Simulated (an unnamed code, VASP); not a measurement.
**H15C19 (amorphous poly(p-phenylene) at 300 K) in two plane-wave programs**

One calculation is typed for both programs; each brings its own data sets. How far apart do they land? Of the first pair: The structure shown is the start of the unnamed-code relaxation below; VASP solves that cell, so the two are compared at the walk's first step.

Main program and level: unnamed code; plane waves, with VASP 6.6.1 beside it; revPBE with D3(BJ).

**1. Starting point**

The cell holds 204 atoms: 114 C and 90 H. Cell: a = 13.094 Å, b = 13.094 Å, c = 13.094 Å, α = 90.0°, β = 90.0°, γ = 90.0°. As first built, before any earlier steps moved the atoms or strained the cell (in the runner's words): 3 poly(p-phenylene) chains of 6 units placed at random, at 1.08 g/cm^3; overlaps pushed apart, then 20 ps at 800 K with MMFF94 bonds, angles, torsions, charges and radii (Halgren, J. Comput. Chem. 17, 490 (1996)) in harmonic and 12-6 forms; charges of ions scaled by 0.8. Snapshot after 30 ps at 300 K and fixed volume.

**2. The unnamed code: relaxation, revPBE with D3(BJ)**

The unnamed code runs on its default PAW (the set named soft_2) files.

The two programs are compared at the cell with which this relaxation starts, whose forces are those of its first step.

input.yaml

```yaml
crystal:
  lattice:
    - [13.09353, 0.0, 0.0]
    - [0.0, 13.09353, 0.0]
    - [0.0, 0.0, 13.09353]
  atoms:
    - { symbol: C, position: [0.11594, 0.16367, 0.51658] }
    - { symbol: C, position: [0.11067, 0.05685, 0.48353] }
    - { symbol: C, position: [0.11311, 0.97658, 0.55024] }
    - { symbol: C, position: [0.12039, 0.87675, 0.51071] }
    - { symbol: C, position: [0.12511, 0.85866, 0.40683] }
    - { symbol: C, position: [0.1232, 0.93945, 0.33586] }
    - { symbol: C, position: [0.10744, 0.03849, 0.37681] }
    - { symbol: C, position: [0.13255, 0.75676, 0.36754] }
    - { symbol: C, position: [0.19834, 0.73179, 0.28687] }
    - { symbol: C, position: [0.1937, 0.63723, 0.2425] }
    - { symbol: C, position: [0.13403, 0.55762, 0.27811] }
    - { symbol: C, position: [0.06905, 0.58463, 0.36207] }
    - { symbol: C, position: [0.06462, 0.68214, 0.40435] }
    - { symbol: C, position: [0.12976, 0.45936, 0.22668] }
    - { symbol: C, position: [0.17116, 0.37881, 0.28049] }
    - { symbol: C, position: [0.17768, 0.28711, 0.22947] }
    - { symbol: C, position: [0.13857, 0.26935, 0.13232] }
    - { symbol: C, position: [0.08524, 0.35243, 0.08913] }
    - { symbol: C, position: [0.09097, 0.45271, 0.12963] }
    - { symbol: C, position: [0.1447, 0.16979, 0.07857] }
    - { symbol: C, position: [0.1014, 0.15399, 0.97727] }
    - { symbol: C, position: [0.10903, 0.05677, 0.9298] }
    - { symbol: C, position: [0.16308, 0.98002, 0.97393] }
    - { symbol: C, position: [0.21778, 0.99824, 0.06619] }
    - { symbol: C, position: [0.20463, 0.08811, 0.11933] }
    - { symbol: C, position: [0.16684, 0.87832, 0.92602] }
    - { symbol: C, position: [0.18131, 0.86188, 0.82243] }
    - { symbol: C, position: [0.19626, 0.76475, 0.78519] }
    - { symbol: C, position: [0.20748, 0.68116, 0.84819] }
    - { symbol: C, position: [0.19105, 0.69763, 0.94939] }
[... 168 atom lines left out ...]
    - { symbol: H, position: [0.57975, 0.52593, 0.53894] }
    - { symbol: H, position: [0.62799, 0.82584, 0.61865] }
    - { symbol: H, position: [0.57572, 0.8964, 0.45984] }
    - { symbol: H, position: [0.69143, 0.69796, 0.71732] }
    - { symbol: H, position: [0.56305, 0.65314, 0.73099] }
    - { symbol: H, position: [0.67635, 0.57071, 0.69235] }
kpoints:
  mp_grid: { grid: [1, 1, 1] }
hamiltonian:
  xc: revpbe
  dispersion: d3bj
scf:
  occupations: { method: fermi_dirac, width: 0.025 }
output:
  forces: true
relax:
  f_tol: 0.05
  max_steps: 200
```

The run is started by

```sh
$ dft run input.yaml --threads 4 --pin off --max-ram 8192MiB --backend cpu --events-out ev --progress --plain --runs-dir out
```

Numbers of over 12 decimals in the logs are rounded to 6 here.

Output:

```text
Engine: dft, x86_64-unknown-linux-gnu
Pseudopotentials: kind: paw
Pseudopotential: C, paw, valence charge 4, recommended cutoff 420 eV (normal), C.paw
Pseudopotential: H, paw, valence charge 1, recommended cutoff 420 eV (normal), H.paw
Functional definition: revPBE
  parameter kappa = 1.245
  parameter beta = 0.066725
  exchange = pbe_x(kappa = kappa, mu = beta*pi^2/3)
  correlation = pbe_c(beta = beta)
Crystal: 204 atoms, lattice volume = 2244.762 Å³
Basis set: ecut = 420 eV, 43819 PW (Γ), exchange–correlation on 180×180×180 points (8 copies of the dense FFT grid, shifted against one another)
Bands: 477, of which v1, the nominal top of the filled ones, is band 273 counted from 1 (272 counted from 0)
Symmetry: 1 space group operations
Space group: P1 (ITA 1), of the structure as read, at distance tolerance 1.3e-4 Å
k-points: 1
Non-local potential: C, projectors of the file, l = 0: 2, l = 1: 2, l = 2: 1
Non-local potential: H, projectors of the file, l = 0: 2, l = 1: 1
PAW form: soft (Blöchl's): semilocal exchange-correlation on the pseudo side does not see the compensation charge
PAW frozen core: C, regenerated for the run's functional, and the local potential with it (the file was generated under x = pbe(κ = 0.804, μ = 0.219515), c = pbe(β = 0.066725))
PAW one-centre angular grid: C, 110 points (default); XC on 64 Gauss nodes
PAW one-centre angular grid: H, 110 points (default); XC on 64 Gauss nodes
Initial density: superposition of atomic densities (neutral atoms: chi_scale 0, normalization atom), corrected by the library's trained network
Initial wavefunctions: pseudopotential atomic-orbital guess
Functional: x = revpbe(κ = 1.245, μ = 0.219515), c = pbe(β = 0.066725)
SCF iter   1: F=—  HF=-30177.996431 eV  |F-HF|=—  |Δ(HF+E_count)|=         —  Δρ=4.59e-3  dr2=5.46e-1  ethr=1.77e-3  ⟨swp⟩=6.0  Hψ=2191  notcnv=0  defer=99
preconditioner: auto → Resta (q_TF=auto, 2.156 Å⁻¹)  ε∞=2.5  [insulator: Δε(μ)=2.745 eV  Ē_g=15.095 eV  σ=0.025 eV  W_gap=1.00  n_scr=388 (ndim 8)  ℏωp=18.3 eV  f_vac=0.226  D(μ)=0.00/eV (n_scr^D=0)  ε∞_Penn≈2.5]
SCF iter   2: F=—  HF=-30177.992795 eV  |F-HF|=—  |Δ(HF+E_count)|=   3.64e-3  Δρ=2.39e-3  dr2=1.27e-1  ethr=1.00e-4  ⟨swp⟩=3.0  Hψ=830  notcnv=0  defer=196
SCF iter   3: F=—  HF=-30178.027552 eV  |F-HF|=—  |Δ(HF+E_count)|=   3.48e-2  Δρ=8.66e-4  dr2=2.37e-2  ethr=2.33e-5  ⟨swp⟩=2.0  Hψ=468  notcnv=0  defer=196
SCF iter   4: F=—  HF=-30178.029322 eV  |F-HF|=—  |Δ(HF+E_count)|=   1.77e-3  Δρ=2.44e-4  dr2=1.98e-3  ethr=4.33e-6  ⟨swp⟩=2.0  Hψ=701  notcnv=0  defer=196
SCF iter   5: F=—  HF=-30178.029717 eV  |F-HF|=—  |Δ(HF+E_count)|=   3.95e-4  Δρ=1.12e-4  dr2=4.39e-4  ethr=3.62e-7  ⟨swp⟩=2.0  Hψ=511  notcnv=0  defer=196
SCF iter   6: F=-30178.029665 eV  HF=-30178.029688 eV  |F-HF|=2.30e-5  |Δ(HF+E_count)|=   2.85e-5  Δρ=3.53e-5  dr2=3.94e-5  ethr=1.14e-8  ⟨swp⟩=3.0  Hψ=1290  notcnv=0
SCF 1 converged in 6 iterations: F = -30178.029665 eV  dr2 = 3.94e-5
  greatest PAW one-centre occupation: 0.703 electrons in one spin orbital (limit 2), on the C atom at site 100 (counted from 0), in its partial waves of l = 0
relax step   1: F+E_penalty+E_count = -30178.02966538 eV  Δ(F+E_penalty+E_count) = +0.000e0 eV  max|allowed force component| = 3.924e0 eV/Å  Δτ_max = 0.0000 Å  (6 SCF iters, dr2 threshold 6.25e-5 eV, accepted)
Initial density: handed on by an earlier stage of this run
Initial wavefunctions: those handed on with the density
iter 1 solved again at ethr=7.64e-4 eV; its pass at ethr=3.10e-3 eV (dr2=4.17e0 eV) is discarded
SCF iter   1: F=—  HF=-30185.143032 eV  |F-HF|=—  |Δ(HF+E_count)|=         —  Δρ=1.87e-2  dr2=4.21e0  ethr=7.64e-4  ⟨swp⟩=1.0  Hψ=1663  notcnv=0  defer=196
preconditioner: auto → Resta (q_TF=auto, 2.156 Å⁻¹)  ε∞=2.5  [insulator: Δε(μ)=2.603 eV  Ē_g=14.959 eV  σ=0.025 eV  W_gap=1.00  n_scr=388 (ndim 8)  ℏωp=18.3 eV  f_vac=0.236  D(μ)=0.00/eV (n_scr^D=0)  ε∞_Penn≈2.5]
SCF iter   2: F=—  HF=-30184.303750 eV  |F-HF|=—  |Δ(HF+E_count)|=   8.39e-1  Δρ=8.67e-3  dr2=7.19e-1  ethr=7.64e-4  ⟨swp⟩=2.0  Hψ=420  notcnv=0  defer=196
SCF iter   3: F=—  HF=-30184.228540 eV  |F-HF|=—  |Δ(HF+E_count)|=   7.52e-2  Δρ=2.33e-3  dr2=1.12e-1  ethr=1.32e-4  ⟨swp⟩=2.0  Hψ=538  notcnv=0  defer=196
SCF iter   4: F=—  HF=-30184.212377 eV  |F-HF|=—  |Δ(HF+E_count)|=   1.62e-2  Δρ=5.38e-4  dr2=4.23e-3  ethr=2.06e-5  ⟨swp⟩=2.0  Hψ=544  notcnv=0  defer=196
SCF iter   5: F=—  HF=-30184.213602 eV  |F-HF|=—  |Δ(HF+E_count)|=   1.22e-3  Δρ=1.54e-4  dr2=8.77e-4  ethr=7.74e-7  ⟨swp⟩=2.0  Hψ=720  notcnv=0  defer=196
SCF iter   6: F=—  HF=-30184.213664 eV  |F-HF|=—  |Δ(HF+E_count)|=   6.17e-5  Δρ=5.03e-5  dr2=1.05e-4  ethr=1.61e-7  ⟨swp⟩=2.0  Hψ=512  notcnv=0  defer=196
SCF iter   7: F=-30184.213705 eV  HF=-30184.213702 eV  |F-HF|=2.66e-6  |Δ(HF+E_count)|=   3.87e-5  Δρ=2.01e-5  dr2=1.63e-5  ethr=1.83e-8  ⟨swp⟩=2.0  Hψ=1203  notcnv=0
[...]
- { symbol: C, position: [0.707363, 0.393952, 0.531436] }
    - { symbol: C, position: [0.704153, 0.358587, 0.631829] }
    - { symbol: C, position: [0.802693, 0.432663, 0.368791] }
    - { symbol: C, position: [0.872005, 0.388097, 0.299520] }
    - { symbol: C, position: [0.872843, 0.416267, 0.196825] }
    - { symbol: C, position: [0.804905, 0.490268, 0.158933] }
    - { symbol: C, position: [0.736831, 0.535964, 0.228277] }
    - { symbol: C, position: [0.735312, 0.507642, 0.331136] }
    - { symbol: C, position: [0.804268, 0.517961, 0.047077] }
    - { symbol: H, position: [0.906034, 0.728606, 1.024185] }
    - { symbol: H, position: [0.825690, 0.827228, 0.072279] }
    - { symbol: H, position: [0.958900, 0.847990, 0.057629] }
    - { symbol: H, position: [0.742719, 0.941997, 0.951858] }
    - { symbol: H, position: [0.719460, 1.007393, 0.777874] }
    - { symbol: H, position: [0.979016, 0.831611, 0.676992] }
    - { symbol: H, position: [1.002357, 0.766422, 0.851721] }
    - { symbol: H, position: [0.780163, 0.113099, 0.651320] }
    - { symbol: H, position: [0.758617, 0.176232, 0.476931] }
    - { symbol: H, position: [0.857806, 0.884100, 0.360334] }
    - { symbol: H, position: [0.878630, 0.821721, 0.534664] }
    - { symbol: H, position: [0.681702, 0.189502, 0.329596] }
    - { symbol: H, position: [0.675123, 0.257553, 0.157201] }
    - { symbol: H, position: [0.896107, 0.032776, 0.060003] }
    - { symbol: H, position: [0.906987, 0.968880, 0.233725] }
    - { symbol: H, position: [0.641417, 0.277994, 0.00213141] }
    - { symbol: H, position: [0.647682, 0.354346, 0.833712] }
    - { symbol: H, position: [0.928194, 0.193895, 0.769905] }
    - { symbol: H, position: [0.924654, 0.121145, 0.940588] }
    - { symbol: H, position: [0.958356, 0.320481, 0.668713] }
    - { symbol: H, position: [0.963450, 0.380862, 0.492030] }
    - { symbol: H, position: [0.636411, 0.413382, 0.492661] }
    - { symbol: H, position: [0.630372, 0.351110, 0.669474] }
    - { symbol: H, position: [0.923960, 0.328569, 0.325624] }
[...]
- { symbol: C, position: [0.460093, 0.458919, 0.818907] }
    - { symbol: C, position: [0.460231, 0.406148, 0.921058] }
    - { symbol: C, position: [0.504863, 0.452557, 0.00705156] }
    - { symbol: C, position: [0.505312, 0.404085, 0.101826] }
    - { symbol: C, position: [0.460509, 0.306870, 0.114924] }
    - { symbol: C, position: [0.417160, 0.260090, 0.028375] }
    - { symbol: C, position: [0.417132, 0.308882, 0.933605] }
    - { symbol: C, position: [0.459722, 0.256140, 0.215905] }
    - { symbol: C, position: [0.466767, 0.313378, 0.306817] }
    - { symbol: C, position: [0.468016, 0.265667, 0.401716] }
    - { symbol: C, position: [0.460633, 0.158568, 0.410778] }
    - { symbol: C, position: [0.451217, 0.101317, 0.320374] }
    - { symbol: C, position: [0.452058, 0.149225, 0.225308] }
    - { symbol: C, position: [0.466671, 0.110083, 0.512399] }
    - { symbol: C, position: [0.405892, 0.026187, 0.541138] }
[...]
- { symbol: C, position: [0.599552, 0.905376, 0.189342] }
    - { symbol: C, position: [0.554366, 0.769123, 0.440595] }
    - { symbol: C, position: [0.531609, 0.669575, 0.475265] }
    - { symbol: C, position: [0.553173, 0.639785, 0.575430] }
    - { symbol: C, position: [0.597931, 0.708191, 0.645308] }
    - { symbol: C, position: [0.615434, 0.808490, 0.612221] }
    - { symbol: C, position: [0.594336, 0.838574, 0.512354] }
    - { symbol: C, position: [0.628063, 0.675861, 0.751781] }
[...]
- { symbol: H, position: [0.653038, 0.962171, 0.160671] }
    - { symbol: H, position: [0.500293, 0.613714, 0.421955] }
    - { symbol: H, position: [0.537519, 0.561466, 0.599137] }
    - { symbol: H, position: [0.647361, 0.863665, 0.665412] }
    - { symbol: H, position: [0.609640, 0.917198, 0.490230] }
    - { symbol: H, position: [0.677551, 0.733186, 0.787573] }
    - { symbol: H, position: [0.560859, 0.666080, 0.801172] }
    - { symbol: H, position: [0.669120, 0.602616, 0.750339] }
```

The job ended after 3.6 min (4 threads of Intel Xeon 6975P-C (Granite Rapids), shared host; peak memory 3 GiB).

**3. VASP: single point, revPBE with D3(BJ), start cell, pair 1**

The same cell, functional, mesh and smearing now go to VASP, with its own data sets.

Lines of VASP's logs that name or quote its potential files are left out.

INCAR

```
SYSTEM = H15C19
PREC = Accurate
ENCUT = 520
EDIFF = 1E-06
NELM = 120
ISMEAR = -1
SIGMA = 0.025
LREAL = Auto
ALGO = Normal
GGA = RE
IVDW = 12
NBANDS = 415
LORBIT = 11
LWAVE = .FALSE.
LCHARG = .FALSE.
ISIF = 2
LASPH = .TRUE.
GGA_COMPAT = .FALSE.
EFERMI = MIDGAP
```

POSCAR

```
H15C19
1.0
   13.0935300000      0.0000000000      0.0000000000
    0.0000000000     13.0935300000      0.0000000000
    0.0000000000      0.0000000000     13.0935300000
C H
114 90
Direct
    0.1159427595      0.1636686211      0.5165833813
    0.1106729812      0.0568525065      0.4835288879
    0.1131092990      0.9765815636      0.5502412260
    0.1203877029      0.8767536333      0.5107102516
    0.1251075913      0.8586607279      0.4068268832
    0.1231982514      0.9394487201      0.3358605357
    0.1074423780      0.0384922935      0.3768120591
    0.1325463798      0.7567630731      0.3675403043
    0.1983422347      0.7317889064      0.2868668724
    0.1936987199      0.6372307544      0.2425014492
    0.1340280276      0.5576189156      0.2781068207
    0.0690493702      0.5846322573      0.3620719546
    0.0646197015      0.6821384302      0.4043523786
    0.1297587434      0.4593566441      0.2266768396
    0.1711608711      0.3788130474      0.2804896770
    0.1776831763      0.2871112679      0.2294721133
    0.1385722567      0.2693467690      0.1323172590
    0.0852405730      0.3524336065      0.0891279892
    0.0909685929      0.4527121410      0.1296289083
    0.1446974193      0.1697937836      0.0785731579
    0.1014012264      0.1539920862      0.9772689260
    0.1090309489      0.0567684956      0.9298027346
    0.1630805444      0.9800183755      0.9739313997
    0.2177793154      0.9982411160      0.0661929976
    0.2046277818      0.0881122203      0.1193337473
    0.1668381254      0.8783192920      0.9260222415
    0.1813109223      0.8618836937      0.8224290928
    0.1962572354      0.7647517514      0.7851893263
    0.2074765170      0.6811608481      0.8481899075
    0.1910485560      0.6976269959      0.9493925626
[... 168 atom lines left out ...]
    0.5797519844      0.5259315097      0.5389379335
    0.6279895490      0.8258429927      0.6186490580
    0.5757194584      0.8963969228      0.4598377978
    0.6914330971      0.6979630398      0.7173237469
    0.5630490784      0.6531393749      0.7309869836
    0.6763493115      0.5707093503      0.6923495803
```

KPOINTS

```
Automatic mesh
0
Gamma
1 1 1
0 0 0
```

The projector-augmented-wave data sets are C and H (PBE family, release 64).

The run is started by

```sh
$ export OMP_NUM_THREADS=3
$ mpirun -np 1 vasp_gam
```

Output:

```text
[banner, memory and clock lines left out]
running    1 mpi-ranks, on    1 nodes
[...]
Offloading initialized ...    1 GPUs detected
[...]
|                                                                             |
|               ----> ADVICE to this user running VASP <----                  |
|                                                                             |
|     You enforced a specific xc type in the INCAR file but a different       |
|     [... a line on the potential file left out ...]
|     I HOPE YOU KNOW WHAT YOU ARE DOING!                                     |
|                                                                             |

 LDA part: xc-table for (Slater+PW92), standard interpolation
 POSCAR, INCAR and KPOINTS ok, starting setup
[...]
entering main loop
       N       E                     dE             d eps       ncg     rms          rms(c)
DAV:   1     0.389252844905E+04    0.38925E+04   -0.27892E+05   838   0.121E+03
DAV:   2    -0.966621679870E+03   -0.48592E+04   -0.46009E+04  1061   0.287E+02
DAV:   3    -0.143045718695E+04   -0.46384E+03   -0.45867E+03  1036   0.902E+01
DAV:   4    -0.144328316131E+04   -0.12826E+02   -0.12778E+02  1060   0.171E+01
[...]
DAV:  17    -0.131715873049E+04    0.74119E-05   -0.20118E-05  1100   0.123E-02    0.324E-03
DAV:  18    -0.131715873054E+04   -0.57520E-07   -0.11996E-05  1028   0.599E-03    0.309E-03
DAV:  19    -0.131715872989E+04    0.65060E-06   -0.83409E-07   692   0.191E-03
   1 F= -.13461669E+04 E0= -.13461669E+04  d E =0.000000E+00
```

Hardware: 1 × NVIDIA H100 80GB HBM3 (shared with other runs) with 1 MPI rank × 3 threads of AMD EPYC 7R13 (Zen 3), shared host.

[end of part 1 of 2]

[Lines on the potential files, build, host, timing and source positions are cut from VASP's logs without a mark.]

[Logs are printed without paths, hosts, clocks, repeated set-up lines and the standing remarks that a program may print on its own settings, such as how far it seeks lower states.]

[Hosts, paths, dates, database ids (printed as entryN), source tags and the programs' standing remarks are cut or masked in the printed files.]

[VASP runs that did not converge can be left out without a line of their own.]

[The MMFF94 radii named for the starting cell were scaled by 0.96; in molecules described by MMFF94, hydrogen bound to N, O or S took a small fixed 12-6 site in their place.]
